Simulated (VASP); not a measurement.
# Hf8AlO16 (a cell with a defect) in VASP: further runs

Runs on Hf8AlO16 (a cell with a defect). Level: PBE. Tasks: single point.

All numbers are computed with VASP 6.6.1; they aren't measurements. Logs are shortened: lines on timing, memory, paths and dates and some standing lists are left out, and cuts for length are marked.

## Step 1: The cell of the first run

The cell holds a defect, 25 atoms: a = 7.192 Å, b = 7.352 Å, c = 7.330 Å, α = 58.66°, β = 60.82°, γ = 60.52°.

## Step 2: Single point, PBE, collinear spin

INCAR

```
PREC     = Accurate       # precision mode
ENCUT    = 520            # plane-wave cutoff, eV
EDIFF    = 1E-6           # SCF threshold, eV
ISMEAR   = -1             # smearing method
SIGMA    = 0.01           # smearing width, eV
LREAL    = False          # projectors in reciprocal space
LASPH    = True           # aspherical terms in the spheres
NELM     = 200            # most SCF steps
ALGO     = Normal         # electronic algorithm
ISIF     = 2              # what is computed and relaxed
LWAVE    = False          # write WAVECAR
LCHARG   = False          # write CHGCAR
ISPIN    = 2              # spin polarisation
MAGMOM   = 0.06 0.01 0.12 0 0.01 0.01 0 0.05 0 0.01 0.03 0 0 0.01 0.01 0 0 0 0.03 0 0.01 0 0.01 0 0 # initial moments
LORBIT   = 11             # projections on sites
NUPDOWN  = 1.0            # fixed moment
LMAXMIX  = 4              # l up to which the mixer works
GGA      = PE             # functional
NELECT   = 177.0        
NBANDS   = 112            # bands
GGA_COMPAT= False
```

KPOINTS

```
regular mesh
0
Gamma
  1 1 1
```

POSCAR

```
Hf8AlO16
1.0
    0.0000000000      5.0697034780      5.1017273329
    5.2943205230      0.0000000000      5.1017273329
    5.2943205230      5.0697034780      0.0000000000
Hf O Al
8 16 1
Direct
    0.2455700529      0.0096818297      0.0274101848
    0.7342451099      0.4997933368      0.5469343533
    0.3012188533      0.4217289076      0.9711824944
    0.7621056257      0.9763483503      0.5015298692
    0.2239113956      0.0084578137      0.5229887455
    0.7253757114      0.5202584496      0.0181119081
    0.2540492044      0.4825509270      0.4879048835
    0.7221955788      1.0163716601      0.9587924123
    0.0404795959      0.3296348281      0.0276754615
    0.5372580835      0.8318187116      0.5495962531
    0.4111881858      0.5038344334      0.6326006662
    0.8978472629      0.9724342992      0.1599191175
    0.0945816334      0.4029573784      0.3401095024
    0.6022139234      0.8746729704      0.8648907707
    0.3162513520      0.6562168494      0.1257074514
    0.8382197549      0.1490679381      0.6154860722
    0.1171437944      0.8658636520      0.4074738745
    0.6357066087      0.3554005720      0.9101202891
    0.3963238701      0.0729481581      0.1749564073
    0.8973185708      0.5889526847      0.6481381310
    0.2189338452      0.1611649309      0.7039377574
    0.7535007482      0.6699057901      0.2058355597
    0.0795921250      0.7769618570      0.8624280529
    0.5869955789      0.2986991744      0.3332273861
    1.0258190006      0.7008860219      0.1561369508
```

Potentials or basis: VASP PAW PBE potentials, release 64 (Hf_pv, O, Al).

Launch:

```bash
$ cat potpaw_PBE.64/Hf_pv/POTCAR potpaw_PBE.64/O/POTCAR potpaw_PBE.64/Al/POTCAR > POTCAR
$ mpirun -np 1 vasp_gam > vasp.out
```

OUTCAR:

```text
PREC = Accurate
   ENCUT = 520
   EDIFF = 1E-6
   ISMEAR = -1
   LREAL = False
   LASPH = True
   NELM = 200
   ISIF = 2
   ISPIN = 2
   LORBIT = 11
   NUPDOWN = 1.0
   GGA = PE
   NELECT = 177.0

 ion  position               nearest neighbor table
   1  0.246  0.010  0.027-   9 2.07  21 2.09  15 2.15  19 2.17  14 2.17  17 2.26  12 2.30  25 2.90
                             3 3.04   8 3.24   4 3.52   5 3.55   6 3.56   7 3.57   7 3.66   6 3.78
   2  0.734  0.500  0.547-  11 2.08  22 2.10  20 2.11  16 2.14  10 2.14  18 2.16  13 2.24  25 2.75
                             3 3.19   8 3.26   4 3.44   7 3.49   6 3.50   5 3.61   5 3.73   7 3.75
   3  0.301  0.422  0.971-  11 2.04  18 2.06   9 2.09  19 2.14  23 2.23  13 2.33  25 2.50  15 2.57
                             8 3.03   1 3.04   2 3.19   7 3.50   5 3.55   6 3.66   6 3.70   5 3.79
   4  0.762  0.976  0.502-  24 2.06  17 2.12  10 2.15  14 2.18  16 2.20  12 2.21  20 2.31  25 3.31
                             8 3.38   2 3.44   6 3.51   1 3.52   5 3.53   7 3.62   5 3.69   6 3.71
   5  0.224  0.008  0.523-  10 2.02  21 2.12  19 2.12  17 2.18  23 2.23  16 2.30  13 2.36   8 3.46
                             7 3.47   4 3.53   3 3.55   1 3.55   2 3.61   4 3.69   2 3.73   1 3.78
   6  0.725  0.520  0.018-   9 2.01  24 2.10  14 2.12  18 2.19  20 2.25  22 2.28  15 2.44   8 3.43
                             7 3.46   2 3.50   4 3.51   1 3.56   3 3.66   3 3.70   4 3.71   1 3.78
   7  0.254  0.483  0.488-  11 1.99  21 2.11  24 2.15  20 2.15  15 2.18  13 2.32  17 2.32  25 2.90
                             6 3.46   5 3.47   2 3.49   3 3.50   1 3.57   4 3.62   1 3.66   4 3.71
   8  0.722  0.016  0.959-  16 2.04  19 2.07  18 2.12  14 2.12  12 2.19  22 2.20  23 2.30  25 2.62
                             3 3.03   1 3.24   2 3.26   4 3.38   6 3.43   5 3.46
   9  0.040  0.330  0.028-   6 2.01   1 2.07   3 2.09
  10  0.537  0.832  0.550-   5 2.02   2 2.14   4 2.15
  11  0.411  0.504  0.633-   7 1.99   3 2.04   2 2.08
  12  0.898  0.972  0.160-  25 1.75   8 2.19   4 2.21   1 2.30
  13  0.095  0.403  0.340-  25 1.84   2 2.24   7 2.32   3 2.33   5 2.36
  14  0.602  0.875  0.865-   6 2.12   8 2.12   1 2.17   4 2.18
  15  0.316  0.656  0.126-  25 1.86   1 2.15   7 2.18   6 2.44   3 2.57
  16  0.838  0.149  0.615-   8 2.04   2 2.14   4 2.20   5 2.30
  17  0.117  0.866  0.407-   4 2.12   5 2.18   1 2.26   7 2.32
  18  0.636  0.355  0.910-   3 2.06   8 2.12   2 2.16   6 2.19
  19  0.396  0.073  0.175-   8 2.07   5 2.12   3 2.14   1 2.17
  20  0.897  0.589  0.648-   2 2.11   7 2.15   6 2.25   4 2.31
  21  0.219  0.161  0.704-   1 2.09   7 2.11   5 2.12
  22  0.754  0.670  0.206-  25 1.92   2 2.10   8 2.20   6 2.28
  23  0.080  0.777  0.862-  25 1.80   3 2.23   5 2.23   8 2.30
  24  0.587  0.299  0.333-   4 2.06   6 2.10   7 2.15
  25  0.026  0.701  0.156-  12 1.75  23 1.80  13 1.84  15 1.86  22 1.92   3 2.50   8 2.62   2 2.75
                             1 2.90   7 2.90   4 3.31

  LATTYP: Found a face centered orthorhombic cell.
 ALAT       =    10.1394069560
 B/A-ratio  =     1.0063167116
 C/A-ratio  =     1.0443057559

  Lattice vectors:

 A1 = (  -5.2943205230,   0.0000000000,  -5.1017273329)
 A2 = (  -5.2943205230,   5.0697034780,   0.0000000000)
 A3 = (   0.0000000000,   5.0697034780,  -5.1017273329)

Analysis of symmetry for initial positions (statically):
=====================================================================
 Subroutine PRICEL returns:
 Original cell was already a primitive cell.

 Routine SETGRP: Setting up the symmetry group for a
 face centered orthorhombic supercell.

 Subroutine GETGRP returns: Found  1 space group operations
 (whereof  1 operations were pure point group operations)
 out of a pool of  8 trial point group operations.

The static configuration has the point symmetry C_1 .

Analysis of symmetry for dynamics (positions and initial velocities):
=====================================================================
 Subroutine PRICEL returns:
 Original cell was already a primitive cell.

 Routine SETGRP: Setting up the symmetry group for a
 face centered orthorhombic supercell.

 Subroutine GETGRP returns: Found  1 space group operations
 (whereof  1 operations were pure point group operations)
 out of a pool of  8 trial point group operations.

The dynamic configuration has the point symmetry C_1 .

Analysis of structural, dynamic, and magnetic symmetry:
=====================================================================
 Subroutine PRICEL returns:
 Original cell was already a primitive cell.

 Routine SETGRP: Setting up the symmetry group for a
 face centered orthorhombic supercell.

 Subroutine GETGRP returns: Found  1 space group operations
[... 109 lines left out ...]
   total plane-waves  NPLWV = 169344
   dimension x,y,z NGX =    54 NGY =   56 NGZ =   56
   dimension x,y,z NGXF=   108 NGYF=  112 NGZF=  112
   ions per type =               8  16   1
   NGX,Y,Z   is equivalent  to a cutoff of  12.48, 12.66, 12.70 a.u.
   NGXF,Y,Z  is equivalent  to a cutoff of  24.96, 25.32, 25.40 a.u.
 SYSTEM =  unknown system
   PREC   = accura    normal or accurate (medium, high low for compatibility)
   ISTART =      0    job   : 0-new  1-cont  2-samecut
   ICHARG =      2    charge: 1-file 2-atom 10-const
   ISPIN  =      2    spin polarized calculation?
   LNONCOLLINEAR =      F non collinear calculations
   LSORBIT =      F    spin-orbit coupling
   LASPH  =      T    aspherical Exc in radial PAW
   ENCUT  =  520.0 eV  38.22 Ry    6.18 a.u.  13.37 13.67 13.63*2*pi/ulx,y,z
   NELM   =    200;   NELMIN=  2; NELMDL= -5     # of ELM steps
   EDIFF  = 0.1E-05   stopping-criterion for ELM
   LREAL  =      F    real-space projection
   EDIFFG = 0.1E-04   stopping-criterion for IOM
   NSW    =      0    number of steps for IOM
   IBRION =     -1    ionic relax: 0-MD 1-quasi-New 2-CG
   NFREE  =      0    steps in history (QN), initial steepest desc. (CG)
   ISIF   =      2    stress and relaxation
   ISYM   =      2    0-nonsym 1-usesym 2-fastsym
   POTIM  = 0.5000    time-step for ionic-motion
   TEBEG  =    0.0;   TEEND  =   0.0 temperature during run
   PSTRESS=    0.0 pullay stress
   NELECT =     177.0000    total number of electrons
   NUPDOWN=       1.0000    fix difference up-down
   EMIN   =  10.00;   EMAX   =-10.00  energy-range for DOS
   EFERMI =   0.00;   METHOD = LEGACY
   ISMEAR =    -1;   SIGMA  =   0.01  broadening in eV -4-tet -1-fermi 0-gaus
   EFERMI_NEDOS =   21; number of points for ismear=-14 and -15
   IALGO  =     38    algorithm
   IMIX   =      4    mixing-type and parameters
     AMIX     =   0.40;   BMIX     =  1.00
     AMIX_MAG =   1.60;   BMIX_MAG =  1.00
  volume/ion in A,a.u.               =      10.95        73.93
  Fermi-wavevector in a.u.,A,eV,Ry     =   1.415422  2.674760 27.258172  2.003419
  Thomas-Fermi vector in A             =   2.536862
   LORBIT       =     11    0 simple, 1 ext, 2 COOP (PROOUT), +10 PAW based schemes
   GGA     = PE    functional components
   LHFCALC =     F    Hartree Fock is set to
   AEXX    =    0.0000 exact exchange contribution
   IVDW    =     0    specifies the selected vdW correction
   LEPSILON=     F    determine dielectric tensor
   LRPA    =     F    only Hartree local field effects (RPA)
 spin polarized calculation
  energy-cutoff  :      520.00
  volume of cell :      273.87
 maximum number of plane-waves:      3694
 NGX is ok and might be reduce to    54
   NGX = 27   NGY = 27   NGZ = 27

 number of electron     176.9999994 magnetization       1.0000119

 Free energy of the ion-electron system (eV)
  ---------------------------------------------------
  ext. energy  EPLUGINS =         0.00000000
  ---------------------------------------------------
  free energy    TOTEN  =      -255.45756636 eV

  energy without entropy =     -255.45756636  energy(sigma->0) =     -255.45756636

 E-fermi :   4.1758     XC(G=0): -11.6707

 val. band max:        6.6261848013   @ k =   0.0000   0.0000   0.0000
 cond. band min:       7.4554952641   @ k =   0.0000   0.0000   0.0000
 fundamental gap:      0.8293104627
 Fermi energy:         6.9008635127

 spin component 1

 k-point     1 :       0.0000    0.0000    0.0000
  band No.  band energies     occupation
      1     -25.8660      1.00000
      2     -25.8490      1.00000
      3     -25.7684      1.00000
      4     -25.7503      1.00000
      5     -25.7051      1.00000
      6     -25.6022      1.00000
[... 92 lines left out ...]
     99       9.4036      0.00000
    100       9.4548      0.00000
 Fermi energy:         4.1758376748

 spin component 2

 k-point     1 :       0.0000    0.0000    0.0000
  band No.  band energies     occupation
      1     -25.8422      1.00000
      2     -25.8301      1.00000
      3     -25.7506      1.00000
      4     -25.6835      1.00000
      5     -25.6338      1.00000
      6     -25.5813      1.00000
[... 92 lines left out ...]
     99       9.4609      0.00000
    100       9.5562      0.00000
 [bands above 100 left out]

------------------------ aborting loop because EDIFF is reached ----------------------------------------

  FORCE on cell =-STRESS in cart. coord.  units (eV):
  Direction    XX          YY          ZZ          XY          YZ          ZX
  --------------------------------------------------------------------------------------
  -------------------------------------------------------------------------------------
  Total       -2.6075410     -7.0611873     -5.2768980     -1.8552700     -0.2293060     -1.8619629
  in kB      -15.2546309    -41.3093427    -30.8708976    -10.8536968     -1.3414853    -10.8928515
  external PRESSURE =     -29.1449571 kB  Pullay stress =       0.0000000 kB

 VOLUME and BASIS-vectors are now :
 -----------------------------------------------------------------------------
  energy-cutoff  :      520.00
  volume of cell :      273.87
      direct lattice vectors                 reciprocal lattice vectors
     0.000000000  5.069703478  5.101727333    -0.094440825  0.098625098  0.098006022
     5.294320523  0.000000000  5.101727333     0.094440825 -0.098625098  0.098006022
     5.294320523  5.069703478  0.000000000     0.094440825  0.098625098 -0.098006022

 POSITION                                       TOTAL-FORCE (eV/Angst)
 -----------------------------------------------------------------------------------
      0.19638      1.38393      1.30223         0.121019      0.271537      0.402132
      5.54171      6.49520      6.29573         0.122420      0.138488      0.310229
      7.37452      6.45070      3.68828        -0.392981      0.095698      0.033083
      7.82436      6.40626      8.86912        -0.187081      0.031526      0.210601
      2.81365      3.78656      1.18548        -0.292393      0.020848      0.362331
      2.85031      3.76926      6.35489        -0.269813     -0.025320      0.200119
[... 17 lines left out ...]
      3.34562      4.66526      4.51857        -0.001452     -0.010492      0.006822
      4.53735      0.92246      3.70745         0.004100     -0.033545      0.030969
 -----------------------------------------------------------------------------------
    total drift:                                0.001119     -0.000066     -0.000409

  FREE ENERGIE OF THE ION-ELECTRON SYSTEM (eV)
  ---------------------------------------------------
  free  energy   TOTEN  =      -255.4575663611 eV

  energy  without entropy=     -255.4575663611  energy(sigma->0) =     -255.45756636

 total charge

# of ion       s       p       d       tot
------------------------------------------
    1        0.299   6.584   1.435   8.318
    2        0.315   6.646   1.441   8.401
    3        0.323   6.612   1.590   8.525
    4        0.296   6.559   1.337   8.192
    5        0.296   6.548   1.313   8.156
    6        0.295   6.533   1.323   8.151
[... 17 lines left out ...]
   24        1.557   3.525   0.000   5.081
   25        0.355   0.491   0.000   0.846
--------------------------------------------------
tot         27.712 109.933  11.359 149.004

 magnetization (x)

# of ion       s       p       d       tot
------------------------------------------
    1        0.007   0.016   0.127   0.150
    2        0.000   0.000   0.018   0.018
    3        0.018   0.015   0.249   0.282
    4        0.001  -0.000   0.002   0.002
    5        0.009   0.001   0.029   0.039
    6        0.002   0.000   0.020   0.022
[... 17 lines left out ...]
   24        0.000   0.000   0.000   0.000
   25        0.001   0.006   0.000   0.006
--------------------------------------------------
tot          0.054   0.105   0.548   0.707
```

Wall time 3.7 min (1 thread of Intel Xeon 8481C, shared host); peak memory 0.53 GiB.

Results:

```
Free energy                                           : -255.4576 eV
Largest force                                         : 0.500 eV/Å
Net moment                                            : 1.00 μB per cell
Site moments                                          : Hf +0.15, +0.02, +0.28, +0.00, +0.04, +0.01, +0.11 (each value once); O -0.00, +0.00, +0.02, +0.01 (each value once); Al +0.01 μB
Valence electrons inside the program's atomic spheres : Hf 8.32, 8.40, 8.53, 8.19, 8.16, 8.15, 8.30, 8.49; O 5.11, 5.08, 5.13, 5.12, 5.10, 5.09 (each value once); Al 0.85
```

Forces in eV/Å, atoms in the order of the input:
```
Hf   0.121  0.272  0.402
Hf   0.122  0.138  0.310
Hf  -0.393  0.096  0.033
Hf  -0.187  0.032  0.211
Hf  -0.292  0.021  0.362
Hf  -0.270 -0.025  0.200
Hf   0.179  0.240  0.146
Hf  -0.079 -0.285  0.029
O    0.086  0.070  0.078
O    0.170  0.040 -0.107
O   -0.096  0.059  0.042
O   -0.037  0.089 -0.086
O   -0.031 -0.003 -0.208
O    0.070  0.209 -0.052
O    0.150 -0.155 -0.093
O    0.205 -0.004 -0.205
O    0.195 -0.076 -0.217
O   -0.085 -0.238 -0.418
O   -0.026 -0.179 -0.048
O    0.028 -0.171 -0.122
O    0.091 -0.149 -0.236
O    0.058  0.003 -0.082
O    0.019  0.061  0.023
O   -0.001 -0.010  0.007
Al   0.004 -0.034  0.031
```

Caveat: the k points lie up to 1.06 Å⁻¹ apart, too coarse for converged energies, forces and pressures; the cell carries a net charge on a neutralising background, which shifts energy and pressure; the cell is charged against a uniform background, so pressure and absolute levels hang on convention; spin-orbit coupling is left out, which moves the levels of the heavy elements; the total moment is fixed, so each spin has its own Fermi level and the state may be an excited one.

## Step 3: Single point, PBE

INCAR

```
SYSTEM = Hf8AlO16
  ALGO = Normal
  EDIFF = 1E-6
  ENCUT = 520
  GGA = PE
  GGA_COMPAT = .FALSE.
  ISIF = 2
  ISMEAR = 0
  LASPH = .TRUE.
  LCHARG = .FALSE.
  LREAL = .FALSE.
  LWAVE = .FALSE.
  NBANDS = 108
  NELECT = 178.0
  NELM = 120
  PREC = Accurate
  SIGMA = 0.01
```

KPOINTS

```
Automatic mesh
0
Gamma
  1 1 1
  0.25 0.25 0.25
```

POSCAR

```
Hf8AlO16
1.0
    0.0000000000      5.0697034800      5.1017273300
    5.2943205200      0.0000000000      5.1017273300
    5.2943205200      5.0697034800      0.0000000000
Hf O Al
8 16 1
Direct
    0.2467571992      0.0126184803      0.0130730654
    0.7480361782      0.5015223006      0.5479419164
    0.2989977056      0.4493143174      0.9663394519
    0.7747596918      0.9468582642      0.4928030369
    0.2268628702      0.0252221870      0.4963334854
    0.7308254453      0.5112055228      0.0335262029
    0.2428877883      0.4870420633      0.4839565146
    0.7368208905      1.0180477149      0.9396614195
    0.0496182971      0.3223601868      0.0424906913
    0.5309471636      0.8220197520      0.5491594329
    0.4169282370      0.4639543466      0.6511034168
    0.9052905214      1.0083440366      0.1178263473
    0.1102956584      0.3831139627      0.3365347345
    0.6007701347      0.8834575963      0.8526666802
    0.3140585897      0.6575684515      0.1145235031
    0.8568646697      0.1425264485      0.6024353163
    0.1346816479      0.8570833740      0.4032869873
    0.6341967161      0.3569287846      0.9033228837
    0.4066162036      0.0864133169      0.1397394673
    0.9030900520      0.5617033078      0.6975427780
    0.2199275775      0.1564403059      0.7007924748
    0.7419801042      0.6692842260      0.2041965857
    0.0702478573      0.7694934038      0.8785202192
    0.5803278362      0.2861295389      0.3352814774
    1.0010115663      0.7123236098      0.1876026569
```

Potentials or basis: VASP PAW PBE potentials, release 64 (Hf_pv, O, Al).

Launch:

```bash
$ cat potpaw_PBE.64/Hf_pv/POTCAR potpaw_PBE.64/O/POTCAR potpaw_PBE.64/Al/POTCAR > POTCAR
$ mpirun -np 1 vasp_std > vasp.out
```

Run time: 5.8 min. Hardware: 1 thread of Intel Xeon 8481C, shared host; peak memory 0.46 GiB.

The run converged. Its results:

```yaml
Free_energy: -249.0119 eV
Largest_force: 0.226 eV/Å
```

Forces on the atoms (eV/Å):
```
Hf   0.089  0.043  0.030
Hf   0.118 -0.047  0.097
Hf  -0.088  0.024 -0.199
Hf  -0.138 -0.061 -0.088
Hf  -0.162 -0.031  0.001
Hf  -0.118  0.031 -0.005
Hf   0.007 -0.043  0.005
Hf  -0.070  0.010 -0.117
O    0.002  0.074  0.198
O    0.066  0.039  0.107
O   -0.028  0.045 -0.104
O    0.059  0.061  0.088
O   -0.132  0.182 -0.026
O    0.084  0.038  0.077
O    0.081 -0.046  0.140
O    0.122 -0.036  0.053
O   -0.029 -0.052 -0.173
O    0.047 -0.024 -0.053
O    0.105 -0.168 -0.040
O    0.089 -0.172 -0.031
O   -0.093 -0.070 -0.167
O    0.024 -0.022 -0.064
O   -0.108  0.022  0.178
O    0.009  0.146  0.114
Al   0.066  0.057 -0.024
```

Levels at points of the mesh, in eV from the Fermi level:
```tsv
k point	band 86	band 87	band 88	band 89	band 90	band 91	band 92	band 93
(0.25, 0.25, 0.25)	-3.21	-3.07	-2.85	-0.14	1.52	1.76	2.03	2.23
```

Caveat: the cell carries a net charge on a neutralising background, which shifts energy and pressure; the cell is charged against a uniform background, so pressure and absolute levels hang on convention; spin-orbit coupling is left out, which moves the levels of the heavy elements.

(Part 1 of 2 ends here.)
